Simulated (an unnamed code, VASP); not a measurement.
# Be2B: VASP beside the unnamed code

Wanted: the spread between two codes on one cell, functional and k mesh. The cell is taken from a series of runs on this material, whose earlier steps may have relaxed, scaled, displaced or heated it; both programs get it as it stands.

Main program and level: unnamed code; plane waves, with VASP 6.6.1 beside it; PBEsol.

**1. Starting point**

Symmetry: Fm-3m, No. 225, cubic system. The conventional cell has a = 4.670 Å, b = 4.670 Å, c = 4.670 Å, α = 90.00°, β = 90.00°, γ = 90.00°. Nearest to Be lie 4 B at 2.02 Å. B has 8 Be at 2.02 Å nearest. Farther neighbours are not listed.

Coordinates:

```xyz
3
Lattice="0.0000 2.3350 2.3350 2.3350 0.0000 2.3350 2.3350 2.3350 0.0000" Properties=species:S:1:pos:R:3 pbc="T T T"
Be    1.1675    1.1675    1.1675
Be    3.5025    3.5025    3.5025
B     0.0000    0.0000    0.0000
```

**2. VASP: relaxation of cell and atoms, PBEsol**

The relaxed volume is the usual yardstick between codes: in a stiff, nearly cubic crystal its relative difference is about their pressure difference at one cell divided by the bulk modulus.

Lines of VASP's logs that name or quote its potential files are left out.

INCAR

```
SYSTEM = Be2B
ALGO = Fast
EDIFF = 1E-7
EDIFFG = -0.05
ENCUT = 600
GGA = PS
IBRION = 2
ISIF = 3
ISMEAR = 0
LASPH = .True.
LCHARG = .False.
LREAL = .False.
LWAVE = .False.
NELM = 100
NSW = 100
PREC = Accurate
SIGMA = 0.1
```

POSCAR

```
Be2B
1.0
    0.0000000000      2.3350000000      2.3350000000
    2.3350000000      0.0000000000      2.3350000000
    2.3350000000      2.3350000000      0.0000000000
Be B
2 1
Direct
    0.2500000000      0.2500000000      0.2500000000
    0.7500000000      0.7500000000      0.7500000000
    0.0000000000      0.0000000000      0.0000000000
```

KPOINTS

```
k-points
0
Gamma
  8 8 8
  0 0 0
```

PAW data sets: Be and B (PBE family, release 64).

Run with:

```
$ mpirun -np 1 vasp_std > vasp.out
```

Numbers of over 12 decimals in the logs are rounded to 6 here.

Log:

```text
[banner, memory and clock lines left out]
POSCAR found type information on POSCAR BeB
 POSCAR found :  2 types and       3 ions
|                                                                             |
|                                                                             |
|     You enforced a specific xc type in the INCAR file but a different       |
|     [... a line on the potential file left out ...]
|     I HOPE YOU KNOW WHAT YOU ARE DOING!                                     |
|                                                                             |

 LDA part: xc-table for (Slater+PW92), standard interpolation
 POSCAR, INCAR and KPOINTS ok, starting setup
 FFT: planning ... GRIDC
 FFT: planning ... GRID_SOFT
 FFT: planning ... GRID
 WAVECAR not read
 entering main loop
N       E                     dE             d eps       ncg     rms          rms(c)
DAV:   1     0.247492915208E+01    0.24749E+01   -0.32610E+03   406   0.906E+02
DAV:   2    -0.149080695121E+02   -0.17383E+02   -0.16769E+02   630   0.121E+02
DAV:   3    -0.151727714707E+02   -0.26470E+00   -0.26202E+00   511   0.147E+01
DAV:   4    -0.151735839772E+02   -0.81251E-03   -0.81250E-03   658   0.745E-01
DAV:   5    -0.151735843594E+02   -0.38217E-06   -0.38247E-06   532   0.116E-02    0.292E+00
RMM:   6    -0.148815770517E+02    0.29201E+00   -0.37004E-01   406   0.403E+00    0.151E+00
RMM:   7    -0.148371633755E+02    0.44414E-01   -0.24542E-01   406   0.316E+00    0.575E-01
RMM:   8    -0.148385207746E+02   -0.13574E-02   -0.45165E-02   406   0.189E+00    0.343E-01
RMM:   9    -0.148328089124E+02    0.57119E-02   -0.10578E-02   406   0.107E+00    0.356E-02
RMM:  10    -0.148331700064E+02   -0.36109E-03   -0.31821E-03   406   0.426E-01    0.643E-02
RMM:  11    -0.148329689100E+02    0.20110E-03   -0.24138E-04   406   0.218E-01    0.243E-02
RMM:  12    -0.148329445319E+02    0.24378E-04   -0.11911E-04   406   0.984E-02    0.296E-03
RMM:  13    -0.148329459275E+02   -0.13956E-05   -0.91370E-06   406   0.391E-02    0.168E-03
RMM:  14    -0.148329462100E+02   -0.28245E-06   -0.44160E-06   403   0.185E-02    0.982E-04
RMM:  15    -0.148329462042E+02    0.57146E-08   -0.39260E-07   355   0.105E-02
   1 F= -.14832946E+02 E0= -.14831938E+02  d E =-.148329E+02
       N       E                     dE             d eps       ncg     rms          rms(c)
DAV:   1    -0.149015609330E+02   -0.68615E-01   -0.63620E-01   483   0.104E+01    0.548E-01
RMM:   2    -0.148915364940E+02    0.10024E-01   -0.12900E-02   406   0.130E+00    0.263E-01
RMM:   3    -0.148898724357E+02    0.16641E-02   -0.13212E-02   406   0.797E-01    0.573E-02
RMM:   4    -0.148898084341E+02    0.64002E-04   -0.10204E-03   406   0.355E-01    0.413E-02
RMM:   5    -0.148897532971E+02    0.55137E-04   -0.86952E-05   406   0.968E-02    0.481E-03
RMM:   6    -0.148897546011E+02   -0.13040E-05   -0.34205E-05   406   0.465E-02    0.485E-03
RMM:   7    -0.148897533795E+02    0.12216E-05   -0.23070E-06   406   0.250E-02    0.158E-03
RMM:   8    -0.148897532945E+02    0.84974E-07   -0.53292E-07   393   0.705E-03
   2 F= -.14889753E+02 E0= -.14888748E+02  d E =-.568071E-01
[... lines that VASP prints between these steps are left out, but for these:]
 reached required accuracy - stopping structural energy minimisation
```

Parts of OUTCAR (step 2):

```text
 ion  position               nearest neighbor table
   1  0.250  0.250  0.250-   3 2.02   3 2.02   3 2.02   3 2.02   2 2.33   2 2.33   2 2.33   2 2.33
                             2 2.33   2 2.33
   2  0.750  0.750  0.750-   3 2.02   3 2.02   3 2.02   3 2.02   1 2.33   1 2.33   1 2.33   1 2.33
                             1 2.33   1 2.33
   3  0.000  0.000  0.000-   2 2.02   2 2.02   2 2.02   1 2.02   2 2.02   1 2.02   1 2.02   1 2.02

----------------------------------------------------------------------------------------

  volume of cell :      25.4619

  direct lattice vectors                    reciprocal lattice vectors
     0.000000000  2.335000000  2.335000000    -0.214132762  0.214132762  0.214132762
     2.335000000  0.000000000  2.335000000     0.214132762 -0.214132762  0.214132762
     2.335000000  2.335000000  0.000000000     0.214132762  0.214132762 -0.214132762

 Following reciprocal coordinates:
            Coordinates               Weight
  0.000000  0.000000  0.000000      1.000000
  0.125000  0.000000  0.000000      8.000000
  0.250000  0.000000  0.000000      8.000000
  0.375000  0.000000  0.000000      8.000000
  0.500000  0.000000  0.000000      4.000000
  0.125000  0.125000  0.000000      6.000000
  0.250000  0.125000  0.000000     24.000000
  0.375000  0.125000  0.000000     24.000000
  0.500000  0.125000  0.000000     24.000000
 -0.375000  0.125000  0.000000     24.000000
 -0.250000  0.125000  0.000000     24.000000
 -0.125000  0.125000  0.000000     12.000000
  0.250000  0.250000  0.000000      6.000000
  0.375000  0.250000  0.000000     24.000000
  0.500000  0.250000  0.000000     24.000000
 -0.375000  0.250000  0.000000     24.000000
 -0.250000  0.250000  0.000000     12.000000
  0.375000  0.375000  0.000000      6.000000
  0.500000  0.375000  0.000000     24.000000
 -0.375000  0.375000  0.000000     12.000000
  0.500000  0.500000  0.000000      3.000000
[...]
2       8.0487      0.00000
      3       8.0487      0.00000
      4       8.0487      0.00000
      5       9.7328      0.00000
      6       9.7328      0.00000
      7       9.7328      0.00000

 k-point     2 :       0.1250    0.0000    0.0000
  band No.  band energies     occupation
      1      -5.9258      2.00000
      2       5.7642      0.00000
      3       7.3200      0.00000
      4       7.3200      0.00000
      5      10.6158      0.00000
      6      10.6158      0.00000
      7      11.5124      0.00000

 k-point     3 :       0.2500    0.0000    0.0000
  band No.  band energies     occupation
      1      -5.1863      2.00000
      2       2.8511      2.00000
      3       6.4724      0.00000
      4       6.4724      0.00000
      5      11.2533      0.00000
      6      11.2533      0.00000
      7      13.0648      0.00000

 k-point     4 :       0.3750    0.0000    0.0000
  band No.  band energies     occupation
      1      -3.9826      2.00000
      2       0.2488      2.00000
      3       5.9730      0.00000
      4       5.9730      0.00000
      5      10.8642      0.00000
      6      10.8642      0.00000
      7      13.9038      0.00000

 [... further k-points ...]

------------------------ aborting loop because EDIFF is reached ----------------------------------------

  FORCE on cell =-STRESS in cart. coord.  units (eV):
  Direction    XX          YY          ZZ          XY          YZ          ZX
  --------------------------------------------------------------------------------------
  augment    -0.33555    -0.33555    -0.33555    -0.00000    -0.00000    -0.00000
  -------------------------------------------------------------------------------------
  Total        0.0236468      0.0236468      0.0236468      0.0000000      0.0000000     -0.0000000
  in kB        1.6028207      1.6028207      1.6028207      0.0000000      0.0000000     -0.0000000
  external PRESSURE =       1.6028207 kB  Pullay stress =       0.0000000 kB

 VOLUME and BASIS-vectors are now :
 -----------------------------------------------------------------------------
  energy-cutoff  :      600.00
  volume of cell :       23.64
      direct lattice vectors                 reciprocal lattice vectors
     0.000000000  2.277836559  2.277836559    -0.219506530  0.219506530  0.219506530
     2.277836559  0.000000000  2.277836559     0.219506530 -0.219506530  0.219506530
     2.277836559  2.277836559  0.000000000     0.219506530  0.219506530 -0.219506530

 POSITION                                       TOTAL-FORCE (eV/Angst)
 -----------------------------------------------------------------------------------
      1.13892      1.13892      1.13892        -0.000000     -0.000000     -0.000000
      3.41675      3.41675      3.41675         0.000000      0.000000      0.000000
      2.27784      4.55567      2.27784        -0.000000      0.000000     -0.000000
 -----------------------------------------------------------------------------------
    total drift:                                0.000000      0.000000      0.000000

  FREE ENERGIE OF THE ION-ELECTRON SYSTEM (eV)
  ---------------------------------------------------
  free  energy   TOTEN  =       -14.8897532945 eV

  energy  without entropy=      -14.8877431527  energy(sigma->0) =      -14.88874822

 reached required accuracy - stopping structural energy minimisation

[... 20 further parts left out ...]
```

This run has no spin polarisation. Its electron count is odd, so without a moment it is a metal by construction. The PAW data sets were made with PBE, which is usual practice but a small mismatch for other functionals.

**3. The unnamed code: relaxation of cell and atoms, PBEsol**

The unnamed code runs on its PAW soft_1 files.

The same cell, functional, mesh and smearing now go to the unnamed code, which takes its cutoff from its data sets.

input.yaml

```yaml
crystal:
  lattice:
    - [0.0, 2.335, 2.335]
    - [2.335, 0.0, 2.335]
    - [2.335, 2.335, 0.0]
  atoms:
    - { symbol: Be, position: [0.25, 0.25, 0.25] }
    - { symbol: Be, position: [0.75, 0.75, 0.75] }
    - { symbol: B, position: [0.0, 0.0, 0.0] }
kpoints:
  mp_grid: { grid: [8, 8, 8] }
hamiltonian:
  xc: pbesol
  pseudopotentials: { kind: paw, paw: { folder: soft_1 }, xc_functional: pbe }
scf:
  occupations: { method: gaussian, width: 0.1 }
output:
  forces: true
  stress: true
  eigenvalues: true
relax:
  adjacent_minimum: "off"
  f_tol: 0.05
  max_steps: 80
  cell: { stress_tol: 0.5 }
```

Run with:

```
$ dft run input.yaml --threads 4 --pin off --max-ram 10240MiB --backend cpu --events-out ev --progress --plain --runs-dir out
```

Log:

```text
The last accepted step is kept in <dir> (removed where the run ends without a failure and the disk answers)
Engine: dft, aarch64-unknown-linux-gnu
Pseudopotentials: kind: paw
Pseudopotential: Be, paw, valence charge 2, recommended cutoff 420 eV (normal), soft_1/Be.paw
Pseudopotential: B, paw, valence charge 3, recommended cutoff 420 eV (normal), soft_1/B.paw
Functional definition: PBEsol
  exchange = pbesol_x
  correlation = pbesol_c
Crystal: 3 atoms, lattice volume = 25.462 Å³
Basis set: ecut = 420 eV, 531 PW (Γ), exchange–correlation on 48×48×48 points (8 copies of the dense FFT grid, shifted against one another)
Bands: 8, of which v1, the nominal top of the filled ones, is band 4 counted from 1 (3 counted from 0)
Symmetry: 48 space group operations
Space group: Fm-3m (ITA 225), of the structure as read, at distance tolerance 2.9e-5 Å
k-points: 29 of 512
Non-local potential: Be, projectors of the file, l = 0: 2, l = 1: 2, l = 2: 1
Non-local potential: B, projectors of the file, l = 0: 2, l = 1: 2, l = 2: 1
PAW form: soft (Blöchl's): semilocal exchange-correlation on the pseudo side does not see the compensation charge
PAW frozen core: Be, regenerated for the run's functional, and the local potential with it (the file was generated under x = pbe(κ = 0.804, μ = 0.219515), c = pbe(β = 0.066725))
PAW frozen core: B, regenerated for the run's functional, and the local potential with it (the file was generated under x = pbe(κ = 0.804, μ = 0.219515), c = pbe(β = 0.066725))
PAW one-centre angular grid: Be, 110 points (default); XC on 64 Gauss nodes
PAW one-centre angular grid: B, 110 points (default); XC on 64 Gauss nodes
Initial density: superposition of atomic densities (chi_scale 0.1, normalization cell, long waves kept (reshape's long-wave potential 0.00 eV rms))
Initial wavefunctions: pseudopotential atomic-orbital guess
Functional: x = pbesol(κ = 0.804, μ = 0.123457), c = pbesol(β = 0.046)
SCF iter   1: F=—  HF=-333.423021 eV  |F-HF|=—  |Δ(HF+E_count)|=         —  Δρ=4.33e-2  dr2=7.38e-1  ethr=3.10e-3  ⟨swp⟩=5.2  Hψ=1668  notcnv=0
preconditioner: auto → none  [insulator: Δε(μ)=0.146 eV  Ē_g=11.546 eV  σ=0.100 eV  W_gap=0.61  n_scr=0 (ndim 8)  ℏωp=19.5 eV  f_vac=0.000  D(μ)=0.41/eV (n_scr^D=0)  ε∞_Penn≈3.8]
SCF iter   2: F=—  HF=-333.172427 eV  |F-HF|=—  |Δ(HF+E_count)|=   2.51e-1  Δρ=1.18e-2  dr2=3.39e-2  ethr=3.10e-3  ⟨swp⟩=2.7  Hψ=665  notcnv=0  defer=8
SCF iter   3: F=—  HF=-333.165493 eV  |F-HF|=—  |Δ(HF+E_count)|=   6.93e-3  Δρ=4.36e-3  dr2=4.51e-3  ethr=4.84e-4  ⟨swp⟩=1.0  Hψ=226  notcnv=0  defer=8
SCF iter   4: F=—  HF=-333.165020 eV  |F-HF|=—  |Δ(HF+E_count)|=   4.73e-4  Δρ=1.88e-4  dr2=3.56e-6  ethr=6.45e-5  ⟨swp⟩=1.0  Hψ=224  notcnv=0  defer=8
SCF iter   5: F=—  HF=-333.165031 eV  |F-HF|=—  |Δ(HF+E_count)|=   1.07e-5  Δρ=2.42e-5  dr2=7.15e-8  ethr=1.43e-9  ⟨swp⟩=7.4  Hψ=1275  notcnv=0
SCF iter   6: F=-333.165031 eV  HF=-333.165031 eV  |F-HF|=1.80e-10  |Δ(HF+E_count)|=   2.76e-9  Δρ=1.30e-6  dr2=3.81e-10  ethr=1.02e-9  ⟨swp⟩=2.0  Hψ=672  notcnv=0
SCF 1 converged in 6 iterations: F = -333.165031 eV  dr2 = 3.81e-10
  greatest PAW one-centre occupation: 0.521 electrons in one spin orbital (limit 2), on the B atom at site 2 (counted from 0), in its partial waves of l = 0
relax step   1: F+E_penalty+E_count = -333.16503067 eV  Δ(F+E_penalty+E_count) = +0.000e0 eV  max|allowed force component| = 1.696e-17 eV/Å  Δτ_max = 0.0000 Å  P = -9.927 GPa  Ω = 25.462 Å³  (6 SCF iters, dr2 threshold 1.00e-7 eV, accepted)
[...]
relax step   2: F+E_penalty+E_count = -333.21511070 eV  Δ(F+E_penalty+E_count) = -5.008e-2 eV  max|allowed force component| = 4.934e-17 eV/Å  Δτ_max = 0.0000 Å  P = -4.537 GPa  Ω = 24.374 Å³  energy of the carried Pulay correction = +3.834e-4 eV  (4 SCF iters, dr2 threshold 3.00e-7 eV, accepted)
[...]
relax step   3: F+E_penalty+E_count = -333.22652910 eV  Δ(F+E_penalty+E_count) = -1.142e-2 eV  max|allowed force component| = 4.009e-17 eV/Å  Δτ_max = 0.0000 Å  P = +0.458 GPa  Ω = 23.529 Å³  energy of the carried Pulay correction = +6.933e-4 eV  (4 SCF iters, dr2 threshold 3.00e-7 eV, accepted)
[...]
relax step   4: F+E_penalty+E_count = -333.22603422 eV  Δ(F+E_penalty+E_count) = +4.949e-4 eV  max|allowed force component| = 5.860e-17 eV/Å  Δτ_max = 0.0000 Å  P = +0.420 GPa  Ω = 23.529 Å³  stress off target by 4.20e-1 GPa  SCF on the basis re-selected at this cell (its energy is not comparable with the rows above)  (3 SCF iters)
basis re-selected at this cell: Δ(F+E_penalty+E_count) = +4.949e-4 eV, ΔP = -0.038 GPa vs the last step (what re-selecting the basis moved, of the pressure what is left beyond the Pulay correction that the steps carried, after the strain that the cell walked since its last selection, with what the two solves' SCF thresholds leave and, on support functions, any second-order correction that the steps lacked; it is no m [...]
SCF converged after 3 iterations
Free energy (F): -333.226034 eV
Harris-Foulkes:  -333.226034 eV  (|F-HF|=8.00e-11)
Internal energy: -333.224027 eV  (E = F + TS)
E sigma→0 (E₀):  -333.225031 eV
Entropy (-TS):   -0.002007 eV (-0.669 meV/atom)
Fermi energy:    6.902524 eV
--- Per-component energies (eV) ---
  E_band       = 17.784068
  E_kinetic    = 91.118152
  E_local      = -19.240826  (includes V_loc(G=0)·N_el)
  E_nonlocal   = 16.407068
  E_hartree    = 7.476984
  E_xc         = -72.935428
  E_vxc        = -79.747078  (∫ρ·V_xc dr)
  E_paw        = -188.450326  (= ΣΔE_a)
  E_vpaw       = -5.707284  (= ΣTr[D̂ρ^β])
  E_aug_tail   = 0.000006  (compensation charges beyond the density's cutoff)
  E_ewald      = -167.633430
  E_core_change = 0.033774  (= ΣΔE_core)
  E_smearing   = -0.002007  (= −TS)
  E_closure    = -0.000000  (closes the sum)
  Σ components = -333.226034   (vs F -333.226034, Δ=0.00e0)
--- Forces (eV/Å), atoms counted from 1 ---
  atom   1  Be    -0.00000000    -0.00000000    -0.00000000
  atom   2  Be     0.00000000     0.00000000    -0.00000000
  atom   3  B     -0.00000000    -0.00000000     0.00000000
  max |Σ_I F_I| component: 4.63e-17 eV/Å
--- Stress (GPa, compression-positive) ---
        0.420358      -0.000000      -0.000000
       -0.000000       0.420358      -0.000000
       -0.000000      -0.000000       0.420358
  P = ⅓ Tr σ = 0.4204 GPa (4.204 kbar)
--- Band table (eV; the first three rows and the last of 29) ---
  k-point 0: bands = ["-4.4600", "9.7870", "9.7870", "9.7870", "11.4784", "11.4784", "11.4784", "17.9443"]
  k-point 1: bands = ["-4.2119", "7.4981", "9.0568", "9.0568", "12.3633", "12.3633", "13.2633", "17.7695"]
  k-point 2: bands = ["-3.4713", "4.5791", "8.2069", "8.2069", "13.0021", "13.0021", "14.8241", "17.7372"]
  k-point 28: bands = ["0.3907", "2.7607", "3.0431", "3.0431", "14.5445", "16.2327", "16.2327", "17.0555"]
--- Relaxed structure (3 steps of the walk, 3 accepted, 1 SCFs on fresh bases) ---
  F+E_penalty+E_count = -333.22603422 eV   max|allowed force component| = 5.860e-17 eV/Å   (the final SCF, on the basis selected at the relaxed cell)
  cell:  # Å, volume = 23.5287 Å³
    - [0, 2.274342, 2.274342]
    - [2.274342, 0, 2.274342]
    - [2.274342, 2.274342, 0]
  atoms:
    - { symbol: Be, position: [0.25, 0.25, 0.25] }
    - { symbol: Be, position: [0.75, 0.75, 0.75] }
    - { symbol: B, position: [0, 0, 0] }
```

Wall time 1.4 s (4 threads of Arm Neoverse N1, shared host); peak memory 0.26 GiB.

**4. Comparison**

Known differences besides the potentials themselves: the cutoff is 420 eV in the unnamed code and 600 eV in VASP; the unnamed code makes its cores anew for this functional, VASP keeps those of its PBE data sets; the unnamed code adds a Pulay correction to the stress that steers its cell, VASP none. Total energies have different zeros and are not compared.

Compared:

```csv
quantity,unnamed code,VASP,difference
volume (Å³),23.53,23.64,-0.46 %
"edge a after relaxation, in the typed setting (Å)",3.216,3.221,-0.15 %
```

**5. Summary of results**

| Property | Result |
| --- | --- |
| difference in volume (relaxation of cell and atoms, PBEsol) | -0.46 % |

**Reading.** The difference in volume is -0.46 % (relaxation of cell and atoms, PBEsol), within the 1.2 % picked in this series as the mark of a large difference, as far as the stopping tolerances let one tell. How closely two codes agree says nothing of how well the functional describes the real material.

[Lines on the potential files, build, host, timing and source positions are cut from VASP's logs without a mark.]

[Logs are printed without paths, hosts, clocks, repeated set-up lines and the standing remarks that a program may print on its own settings, such as how far it seeks lower states.]

[Hosts, paths, dates, database ids (printed as entryN), source tags and the programs' standing remarks are cut or masked in the printed files.]

[VASP runs that did not converge can be left out without a line of their own.]
